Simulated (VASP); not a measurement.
## LaAs in VASP 6.6.1, single-point calculation

INCAR

```
ISMEAR = -1
MAGMOM = -2 -2
NBANDS = 15
SIGMA = 0.02
LASPH = .TRUE.
LWAVE = .FALSE.
NSW = 0
ISIF = 2
NELM = 72
LREAL = .FALSE.
LCHARG = .FALSE.
ENCUT = 520
GGA = PE
EDIFF = 1E-7
PREC = Accurate
IBRION = -1
ISPIN = 2
```

KPOINTS

```
KPOINTS created by Atomic Simulation Environment
0
Gamma
8 8 8
0 0 0
```

POSCAR

```
La As
 1.0000000000000000
     0.0000000000000000    3.1020285085000001    3.0734898462000002
     3.1020285085000001    0.0000000000000000    3.0734898462000002
     3.1020285085000001    3.1020285085000001    0.0000000000000000
 La  As
   1   1
Cartesian
  3.1020285084999997  3.1020285084999997  3.0734898462000002
  0.0000000000000000  0.0000000000000000  0.0000000000000000
```

The recommended PBE PAW datasets give the neutral cell 16 valence electrons.

Command

```
mpirun -np 1 vasp_std
```

Predict the outcome of this run.

It converged. Results: pressure 0.3 GPa; magnetic moment of the cell 0.00 μB.

OSZICAR

```
N       E                     dE             d eps       ncg     rms          rms(c)
DAV:   1     0.129347742977E+03    0.12935E+03   -0.63684E+03  3548   0.141E+03
DAV:   2     0.181468297027E+01   -0.12753E+03   -0.11784E+03  4454   0.205E+02
DAV:   3    -0.107890006964E+02   -0.12604E+02   -0.12182E+02  5126   0.964E+01
DAV:   4    -0.115505096890E+02   -0.76151E+00   -0.75873E+00  6422   0.168E+01
DAV:   5    -0.115736044881E+02   -0.23095E-01   -0.23089E-01  4441   0.264E+00    0.787E+00
DAV:   6    -0.126499439939E+02   -0.10763E+01   -0.92915E-01  5601   0.502E+00    0.278E+00
DAV:   7    -0.126891020998E+02   -0.39158E-01   -0.21107E-01  6273   0.298E+00    0.151E+00
DAV:   8    -0.126985880306E+02   -0.94859E-02   -0.40581E-02  5705   0.196E+00    0.846E-01
DAV:   9    -0.127007883052E+02   -0.22003E-02   -0.90912E-03  6612   0.109E+00    0.369E-01
DAV:  10    -0.127004486583E+02    0.33965E-03   -0.20178E-03  6014   0.563E-01    0.120E-01
DAV:  11    -0.127004256628E+02    0.22996E-04   -0.63431E-04  5573   0.308E-01    0.769E-02
DAV:  12    -0.127003367692E+02    0.88894E-04   -0.21719E-04  6039   0.167E-01    0.337E-02
DAV:  13    -0.127003322099E+02    0.45593E-05   -0.40601E-05  5320   0.634E-02    0.110E-02
DAV:  14    -0.127003340952E+02   -0.18853E-05   -0.76307E-06  5632   0.293E-02    0.464E-03
DAV:  15    -0.127003339144E+02    0.18086E-06   -0.81010E-07  5406   0.800E-03    0.164E-03
DAV:  16    -0.127003339310E+02   -0.16609E-07   -0.28213E-07  4457   0.478E-03
   1 F= -.12700334E+02 E0= -.12700285E+02  d E =-.970840E-04  mag=     0.0000
```

On sound settings PBE gives a gap of -0.22 eV on its mesh and a pressure of 0.3 GPa for the intended cell.

Time and hardware: the VASP run behind this (2 atoms in its input) took 91 s (wall time) on one MPI rank of Intel Xeon Platinum 8488C. The host was shared, so the time is rough.
